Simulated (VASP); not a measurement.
# CdHg3 (Fm-3m) in VASP: further runs

The runs below take CdHg3 through single point, relaxation of cell and atoms, with PBEsol.

Everything below comes from runs of VASP 6.6.1. Logs are shortened: lines on timing, memory, paths and dates and some standing lists are left out, and cuts for length are marked.

## Step 1: The cell of the first run

It takes space group Fm-3m (No. 225, cubic). The conventional cell has a = 7.221 Å, b = 7.221 Å, c = 7.221 Å, α = 90.00°, β = 90.00°, γ = 90.00°. Within 4.1 Å of Cd (site symmetry m-3m) lie 14 Hg at 3.13 to 3.61 Å. Hg (site symmetry -43m) has 4 Cd at 3.13 Å and 10 Hg at 3.13 to 3.61 Å within 4.1 Å. Hg (site symmetry m-3m) has 8 Hg at 3.13 Å and 6 Cd at 3.61 Å within 4.1 Å.

## Step 2: Single point, PBEsol

The input, INCAR:

```
ALGO = Normal
EDIFF = 1E-6
ENCUT = 500
GGA = PS
GGA_COMPAT = F
ISIF = 2
ISMEAR = -1
LASPH = T
LCHARG = F
LREAL = F
LWAVE = F
NBANDS = 32
NELM = 120
PREC = Accurate
SIGMA = 0.02
```

The input, KPOINTS:

```
k-points
0
Gamma
  5 5 5
```

The input, POSCAR:

```
CdHg3
1.0
    0.0000000000      3.6103256226      3.6103256226
    3.6103256226      0.0000000000      3.6103256226
    3.6103256226      3.6103256226      0.0000000000
Cd Hg
1 3
Direct
    0.0000000000      0.0000000000      0.0000000000
    0.2500000000      0.2500000000      0.2500000000
    0.7500000000      0.7500000000      0.7500000000
    0.5000000000      0.5000000000      0.5000000000
```

Potentials or basis: VASP PAW PBE potentials, release 64 (Cd, Hg).

Started as:

```
> cat potpaw_PBE.64/Cd/POTCAR potpaw_PBE.64/Hg/POTCAR > POTCAR
> mpirun -np 1 vasp_std > vasp.out
```

OUTCAR:

```text
EDIFF = 1E-6
   ENCUT = 500
   GGA = PS
   ISIF = 2
   ISMEAR = -1
   LASPH = T
   LREAL = F
   NELM = 120
   PREC = Accurate

 ion  position               nearest neighbor table
   1  0.000  0.000  0.000-   3 3.13   3 3.13   3 3.13   2 3.13   3 3.13   2 3.13   2 3.13   2 3.13
                             4 3.61   4 3.61   4 3.61   4 3.61   4 3.61   4 3.61
   2  0.250  0.250  0.250-   1 3.13   1 3.13   1 3.13   1 3.13   4 3.13   4 3.13   4 3.13   4 3.13
                             3 3.61   3 3.61   3 3.61   3 3.61   3 3.61   3 3.61
   3  0.750  0.750  0.750-   4 3.13   4 3.13   4 3.13   1 3.13   4 3.13   1 3.13   1 3.13   1 3.13
                             2 3.61   2 3.61   2 3.61   2 3.61   2 3.61   2 3.61
   4  0.500  0.500  0.500-   2 3.13   2 3.13   2 3.13   2 3.13   3 3.13   3 3.13   3 3.13   3 3.13
                             1 3.61   1 3.61   1 3.61   1 3.61   1 3.61   1 3.61

  LATTYP: Found a face centered cubic cell.
 ALAT       =     7.2206512452

  Lattice vectors:

 A1 = (   0.0000000000,   3.6103256226,   3.6103256226)
 A2 = (   3.6103256226,   0.0000000000,   3.6103256226)
 A3 = (   3.6103256226,   3.6103256226,   0.0000000000)

Analysis of symmetry for initial positions (statically):
=====================================================================
 Subroutine PRICEL returns:
 Original cell was already a primitive cell.

 Routine SETGRP: Setting up the symmetry group for a
 face centered cubic supercell.

 Subroutine GETGRP returns: Found 48 space group operations
 (whereof 48 operations were pure point group operations)
 out of a pool of 48 trial point group operations.

The static configuration has the point symmetry O_h .

Analysis of symmetry for dynamics (positions and initial velocities):
=====================================================================
 Subroutine PRICEL returns:
 Original cell was already a primitive cell.

 Routine SETGRP: Setting up the symmetry group for a
 face centered cubic supercell.

 Subroutine GETGRP returns: Found 48 space group operations
 (whereof 48 operations were pure point group operations)
 out of a pool of 48 trial point group operations.

The dynamic configuration has the point symmetry O_h .

 Subroutine INISYM returns: Found 48 space group operations
 (whereof 48 operations are pure point group operations),
 and found     1 'primitive' translations

----------------------------------------------------------------------------------------

                                     Primitive cell

  volume of cell :      94.1172

  direct lattice vectors                    reciprocal lattice vectors
     0.000000000  3.610325623  3.610325623    -0.138491663  0.138491663  0.138491663
     3.610325623  0.000000000  3.610325623     0.138491663 -0.138491663  0.138491663
     3.610325623  3.610325623  0.000000000     0.138491663  0.138491663 -0.138491663

  length of vectors
     5.105771460  5.105771460  5.105771460     0.239874597  0.239874597  0.239874597

  position of ions in fractional coordinates (direct lattice)
     0.000000000  0.000000000  0.000000000
     0.250000000  0.250000000  0.250000000
     0.750000000  0.750000000  0.750000000
     0.500000000  0.500000000  0.500000000

  ion indices of the primitive-cell ions
   primitive index   ion index
                 1           1
                 2           2
                 3           3
                 4           4

----------------------------------------------------------------------------------------

 KPOINTS: k-points

Automatic generation of k-mesh.
 Grid dimensions read from file:
 generate k-points for:    5    5    5

 Generating k-lattice:

  Cartesian coordinates                     Fractional coordinates (reciprocal lattice)
    -0.027698333  0.027698333  0.027698333     0.200000000  0.000000000  0.000000000
     0.027698333 -0.027698333  0.027698333     0.000000000  0.200000000  0.000000000
     0.027698333  0.027698333 -0.027698333     0.000000000  0.000000000  0.200000000

  Length of vectors
     0.047974919  0.047974919  0.047974919

  Shift w.r.t. Gamma in fractional coordinates (k-lattice)
     0.000000000  0.000000000  0.000000000

 Subroutine IBZKPT returns following result:
 ===========================================

 Found     10 irreducible k-points:

 Following reciprocal coordinates:
            Coordinates               Weight
  0.000000  0.000000  0.000000      1.000000
  0.200000  0.000000  0.000000      8.000000
  0.400000  0.000000  0.000000      8.000000
  0.200000  0.200000  0.000000      6.000000
  0.400000  0.200000  0.000000     24.000000
 -0.400000  0.200000  0.000000     24.000000
 -0.200000  0.200000  0.000000     12.000000
  0.400000  0.400000  0.000000      6.000000
 -0.400000  0.400000  0.000000     12.000000
 -0.400000  0.400000  0.200000     24.000000
   k-points           NKPTS =     10   k-points in BZ     NKDIM =     10   number of bands    NBANDS=     32
   number of dos      NEDOS =    301   number of ions     NIONS =      4
   total plane-waves  NPLWV =  64000
   dimension x,y,z NGX =    40 NGY =   40 NGZ =   40
   dimension x,y,z NGXF=    80 NGYF=   80 NGZF=   80
   ions per type =               1   3
   NGX,Y,Z   is equivalent  to a cutoff of  13.02, 13.02, 13.02 a.u.
   NGXF,Y,Z  is equivalent  to a cutoff of  26.05, 26.05, 26.05 a.u.
 SYSTEM =  unknown system
   PREC   = accura    normal or accurate (medium, high low for compatibility)
   ISTART =      0    job   : 0-new  1-cont  2-samecut
   ICHARG =      2    charge: 1-file 2-atom 10-const
   ISPIN  =      1    spin polarized calculation?
   LNONCOLLINEAR =      F non collinear calculations
   LSORBIT =      F    spin-orbit coupling
   LASPH  =      T    aspherical Exc in radial PAW
   ENCUT  =  500.0 eV  36.75 Ry    6.06 a.u.   9.31  9.31  9.31*2*pi/ulx,y,z
   NELM   =    120;   NELMIN=  2; NELMDL= -5     # of ELM steps
   EDIFF  = 0.1E-05   stopping-criterion for ELM
   LREAL  =      F    real-space projection
   EDIFFG = 0.1E-04   stopping-criterion for IOM
   NSW    =      0    number of steps for IOM
   IBRION =     -1    ionic relax: 0-MD 1-quasi-New 2-CG
   NFREE  =      0    steps in history (QN), initial steepest desc. (CG)
   ISIF   =      2    stress and relaxation
   ISYM   =      2    0-nonsym 1-usesym 2-fastsym
   POTIM  = 0.5000    time-step for ionic-motion
   TEBEG  =    0.0;   TEEND  =   0.0 temperature during run
   PSTRESS=    0.0 pullay stress
   NELECT =      48.0000    total number of electrons
   NUPDOWN=      -1.0000    fix difference up-down
   EMIN   =  10.00;   EMAX   =-10.00  energy-range for DOS
   EFERMI =   0.00;   METHOD = LEGACY
   ISMEAR =    -1;   SIGMA  =   0.02  broadening in eV -4-tet -1-fermi 0-gaus
   EFERMI_NEDOS =   21; number of points for ismear=-14 and -15
   IALGO  =     38    algorithm
   IMIX   =      4    mixing-type and parameters
     AMIX     =   0.40;   BMIX     =  1.00
     AMIX_MAG =   1.60;   BMIX_MAG =  1.00
  volume/ion in A,a.u.               =      23.53       158.78
  Fermi-wavevector in a.u.,A,eV,Ry     =   1.307973  2.471711 23.276767  1.710794
  Thomas-Fermi vector in A             =   2.438672
   LORBIT       =      0    0 simple, 1 ext, 2 COOP (PROOUT), +10 PAW based schemes
   GGA     = PS    functional components
   LHFCALC =     F    Hartree Fock is set to
   AEXX    =    0.0000 exact exchange contribution
   IVDW    =     0    specifies the selected vdW correction
   LEPSILON=     F    determine dielectric tensor
   LRPA    =     F    only Hartree local field effects (RPA)
 non-spin polarized calculation
  energy-cutoff  :      500.00
  volume of cell :       94.12
 maximum number of plane-waves:      2421
 NGX is ok and might be reduce to    40
   NGX = 19   NGY = 19   NGZ = 19

 number of electron      48.0000003 magnetization

 Free energy of the ion-electron system (eV)
  ---------------------------------------------------
  ext. energy  EPLUGINS =         0.00000000
  ---------------------------------------------------
  free energy    TOTEN  =        -2.73651397 eV

  energy without entropy =       -2.73118985  energy(sigma->0) =       -2.73385191

 E-fermi :   2.3119     XC(G=0): -10.9885

 val. band max:        2.0632039116   @ k =   0.4000   0.0000   0.0000
 cond. band min:       2.3119082763   @ k =   0.4000   0.2000   0.0000
 fundamental gap:      0.2487043647
 Fermi energy:         2.3119078483

 k-point     1 :       0.0000    0.0000    0.0000
  band No.  band energies     occupation
      1      -6.4612      2.00000
      2      -6.2375      2.00000
      3      -6.2375      2.00000
      4      -6.1734      2.00000
      5      -6.1734      2.00000
      6      -6.1734      2.00000
[... 24 lines left out ...]
     31       6.2002      0.00000
     32       6.2002      0.00000

 k-point     2 :       0.2000    0.0000    0.0000
  band No.  band energies     occupation
      1      -6.2438      2.00000
      2      -6.1859      2.00000
      3      -6.1859      2.00000
      4      -6.1789      2.00000
      5      -6.1789      2.00000
      6      -6.0371      2.00000
[... 24 lines left out ...]
     31       7.4293      0.00000
     32       9.3094      0.00000

 k-point     3 :       0.4000    0.0000    0.0000
  band No.  band energies     occupation
      1      -6.2530      2.00000
      2      -6.1871      2.00000
      3      -6.1871      2.00000
      4      -6.1034      2.00000
      5      -6.1034      2.00000
      6      -5.1664      2.00000
[... 24 lines left out ...]
     31       9.7498      0.00000
     32      10.9515      0.00000

 k-point     4 :       0.2000    0.2000    0.0000
  band No.  band energies     occupation
      1      -6.2275      2.00000
      2      -6.1924      2.00000
      3      -6.1836      2.00000
      4      -6.1836      2.00000
      5      -6.1766      2.00000
      6      -5.9299      2.00000
[... 24 lines left out ...]
     31       8.3888      0.00000
     32       8.7864      0.00000

 k-point     5 :       0.4000    0.2000    0.0000
  band No.  band energies     occupation
      1      -6.2759      2.00000
      2      -6.2151      2.00000
      3      -6.1892      2.00000
      4      -6.1522      2.00000
      5      -6.1072      2.00000
      6      -5.2160      2.00000
[... 24 lines left out ...]
     31      10.6373      0.00000
     32      11.2450      0.00000

 k-point     6 :      -0.4000    0.2000    0.0000
  band No.  band energies     occupation
      1      -6.2619      2.00000
      2      -6.2325      2.00000
      3      -6.1886      2.00000
      4      -6.1379      2.00000
      5      -6.0764      2.00000
      6      -5.0975      2.00000
[... 24 lines left out ...]
     31       9.4183      0.00000
     32      12.3417      0.00000

 k-point     7 :      -0.2000    0.2000    0.0000
  band No.  band energies     occupation
      1      -6.2433      2.00000
      2      -6.2375      2.00000
      3      -6.1834      2.00000
      4      -6.1527      2.00000
      5      -6.1211      2.00000
      6      -5.4709      2.00000
[... 24 lines left out ...]
     31      10.2865      0.00000
     32      10.9738      0.00000

 k-point     8 :       0.4000    0.4000    0.0000
  band No.  band energies     occupation
      1      -6.3548      2.00000
      2      -6.2266      2.00000
      3      -6.1917      2.00000
      4      -6.1917      2.00000
      5      -6.0735      2.00000
      6      -5.1415      2.00000
[... 24 lines left out ...]
     31      10.9054      0.00000
     32      11.7497      0.00000

 k-point     9 :      -0.4000    0.4000    0.0000
  band No.  band energies     occupation
      1      -6.3400      2.00000
      2      -6.2156      2.00000
      3      -6.2039      2.00000
      4      -6.1911      2.00000
      5      -6.0577      2.00000
      6      -5.0860      2.00000
[... 24 lines left out ...]
     31      10.9889      0.00000
     32      12.0345      0.00000

 k-point    10 :      -0.4000    0.4000    0.2000
  band No.  band energies     occupation
      1      -6.2871      2.00000
      2      -6.2443      2.00000
      3      -6.1826      2.00000
      4      -6.1790      2.00000
      5      -6.0700      2.00000
      6      -5.0975      2.00000
[... 24 lines left out ...]
     31       9.9233      0.00000
     32      11.3968      0.00000

------------------------ aborting loop because EDIFF is reached ----------------------------------------

  FORCE on cell =-STRESS in cart. coord.  units (eV):
  Direction    XX          YY          ZZ          XY          YZ          ZX
  --------------------------------------------------------------------------------------
  -------------------------------------------------------------------------------------
  Total        0.1949656      0.1949656      0.1949656     -0.0000000     -0.0000000      0.0000000
  in kB        3.3189400      3.3189400      3.3189400     -0.0000000     -0.0000000      0.0000000
  external PRESSURE =       3.3189400 kB  Pullay stress =       0.0000000 kB

 VOLUME and BASIS-vectors are now :
 -----------------------------------------------------------------------------
  energy-cutoff  :      500.00
  volume of cell :       94.12
      direct lattice vectors                 reciprocal lattice vectors
     0.000000000  3.610325623  3.610325623    -0.138491663  0.138491663  0.138491663
     3.610325623  0.000000000  3.610325623     0.138491663 -0.138491663  0.138491663
     3.610325623  3.610325623  0.000000000     0.138491663  0.138491663 -0.138491663

 POSITION                                       TOTAL-FORCE (eV/Angst)
 -----------------------------------------------------------------------------------
      0.00000      0.00000      0.00000         0.000000      0.000000     -0.000000
      1.80516      1.80516      1.80516        -0.000000     -0.000000      0.000000
      5.41549      5.41549      5.41549         0.000000      0.000000      0.000000
      3.61033      3.61033      3.61033         0.000000      0.000000     -0.000000
 -----------------------------------------------------------------------------------
    total drift:                               -0.000000      0.000000      0.000000

  FREE ENERGIE OF THE ION-ELECTRON SYSTEM (eV)
  ---------------------------------------------------
  free  energy   TOTEN  =        -2.7365139721 eV

  energy  without entropy=       -2.7311898468  energy(sigma->0) =       -2.73385191
```

Wall time 34 s (1 thread of Intel Xeon Platinum 8259CL at 2.50GHz (Skylake/Cascade Lake), shared host); peak memory 0.24 GiB.

Results:

```
Free energy            : -2.7365 eV
Pressure               : 0.3 GPa
Band gap on the k mesh : zero (bands 24 and 25 overlap by 4.25 eV)
```

Levels at points of the mesh, in eV from the Fermi level:
```
           k point  band 19  band 20  band 21  band 22  band 23  band 24  band 25  band 26  band 27  band 28
(0.00, 0.00, 0.00)    -5.84    -5.84    -5.84    -0.64     0.17     3.15     3.15     3.15     3.47     3.47
```

Caveat: the PAW data sets were made with another functional, which shifts forces and pressure a little; spin-orbit coupling is left out, which moves the levels of the heavy elements.

## Step 3: Relaxation of cell and atoms, PBEsol

This run uses another cell than the first one, of 24.77 Å³/atom.

The input, INCAR:

```
SYSTEM = CdHg3
PREC = Accurate ; ENCUT = 500
EDIFF = 1E-7 ; ISMEAR = -1
SIGMA = 0.02 ; LREAL = .FALSE.
LASPH = .TRUE. ; NELM = 120
ALGO = Normal ; ISIF = 3
LWAVE = .FALSE. ; LCHARG = .FALSE.
GGA = PS ; IBRION = 2
NSW = 50 ; EDIFFG = -0.03
GGA_COMPAT = .FALSE. ; NELMIN = 4
```

The input, KPOINTS:

```
Automatic mesh
0
G
  5 5 5
  0 0 0
```

The input, POSCAR:

```
CdHg3
1.0
    0.0000000000      3.6728753800      3.6728753800
    3.6728753800      0.0000000000      3.6728753800
    3.6728753800      3.6728753800      0.0000000000
Cd Hg
1 3
Direct
    0.0000000000      0.0000000000      0.0000000000
    0.2500000000      0.2500000000      0.2500000000
    0.7500000000      0.7500000000      0.7500000000
    0.5000000000      0.5000000000      0.5000000000
```

Potentials or basis: VASP PAW PBE potentials, release 64 (Cd, Hg).

Started as:

```
> cat potpaw_PBE.64/Cd/POTCAR potpaw_PBE.64/Hg/POTCAR > POTCAR
> mpirun -np 1 vasp_std > vasp.out
```

It took 72 s on 1 thread of Intel Xeon Platinum 8259CL at 2.50GHz (Skylake/Cascade Lake), shared host; peak memory 0.24 GiB.

The run converged. Its results:

```yaml
Free_energy: -2.7394 eV
Relaxed_volume: 23.70 Å³/atom
Relaxed_cell: a = 5.118 Å, b = 5.118 Å, c = 5.118 Å, α = 60.00°, β = 60.00°, γ = 60.00°
Space_group_after_relaxing_to_0.1_Å: Fm-3m (No. 225)
Energy_gained_by_relaxing: 6.4 meV/atom
Ionic_steps: 3
Pressure_after_relaxing: 0.0 GPa
Band_gap_on_the_k_mesh: zero (bands 24 and 25 overlap by 4.22 eV)
```

The path:
```
step  energy change (eV)  largest force (eV/Å)  pressure (GPa)  volume (Å³)
   1              0.0000                0.0000           -1.75        99.09
   2             -0.0251                0.0000           -0.23        95.26
   3             -0.0254                0.0000           -0.02        94.80
```

Final structure:
```
CELL_PARAMETERS angstrom
0.00000 3.61907 3.61907
3.61907 0.00000 3.61907
3.61907 3.61907 0.00000
ATOMIC_POSITIONS crystal
Cd 0.00000 0.00000 0.00000
Hg 0.25000 0.25000 0.25000
Hg 0.75000 0.75000 0.75000
Hg 0.50000 0.50000 0.50000
```

Levels at points of the mesh, in eV from the Fermi level:
```tsv
k point	band 21	band 22	band 23	band 24	band 25	band 26
(0.00, 0.00, 0.00)	-5.85	-0.67	0.14	3.12	3.12	3.12
```

Caveat: the PAW data sets were made with another functional, which shifts forces and pressure a little; spin-orbit coupling is left out, which moves the levels of the heavy elements.

The gap in the log of VASP goes by the Fermi energy; the results here count the filled bands.